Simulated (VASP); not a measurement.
The system is Cu3O2.

```
CELL_PARAMETERS angstrom
-2.02298 2.02298 3.67362
2.02298 -2.02298 3.67362
2.02298 2.02298 -3.67362
ATOMIC_POSITIONS crystal
Cu 0.00000 0.00000 0.00000
Cu 0.75000 0.25000 0.50000
Cu 0.25000 0.75000 0.50000
O 0.50000 0.00000 0.50000
O 0.00000 0.50000 0.50000
```

The cell comes from a database or a generator and needn't be the stable form of this composition.

```yaml
Program: VASP 6.6.1
Task: single point
Functional: PBEsol
Potentials_or_basis: VASP PAW PBE potentials, release 64 (Cu, O)
Cutoff: 520 eV
k_mesh: 9 × 9 × 9
Occupations: fermi-dirac, width 0.05 eV
Spin: no spin polarisation
```

On this cell: pressure -5.4 GPa; largest force under 0.003 eV/Å; band gap on the k mesh none (metal or under the smearing width).

The same run follows on a disturbed copy (atoms moved at random, drawn with an rms of 0.05 Å):

```
Cu O
1.0
    -2.02298    2.02298    3.67362
     2.02298   -2.02298    3.67362
     2.02298    2.02298   -3.67362
Cu O
3 2
Cartesian
  0.0593 0.0371 -0.0039
  0.0112 1.9641 1.8003
  2.0288 0.0310 1.8790
  -0.0155 2.0425 0.0007
  2.0125 0.0113 0.0417
```

What changes?

The energy (extrapolated to zero smearing) moves by +16.2 meV/atom; pressure -4.6 GPa; largest force 1.267 eV/Å; band gap on the k mesh none (metal or under the smearing width).

Forces on the atoms (eV/Å):
```
Cu  -0.564 -0.230  0.025
Cu   0.016  0.185  1.253
Cu   0.027 -0.035 -0.654
O    0.057  0.096  0.025
O    0.465 -0.015 -0.650
```

Stress tensor (GPa, compression positive):
```
-4.61 -0.08  0.10
-0.08 -3.28  0.10
 0.10  0.10 -5.98
```

Caveats: the PAW data sets were made with another functional, which shifts forces and pressure a little; an odd number of electrons without spin polarisation forces a metal; a magnetic or distorted state may lie lower; the run has no spin polarisation; semilocal functionals often make such compounds metallic where correlation or magnetic order opens a gap, which also shifts bond lengths.

Timing: of two timed runs behind this (PBEsol single point; inputs of 5 atoms), the shorter took 46 s of wall time and the longer 3.6 min, on 2 MPI ranks of Intel Xeon 6975P-C (Granite Rapids). Launch command: `mpirun -np 2 vasp_std > vasp.out`. The hosts were shared, so the times are rough.
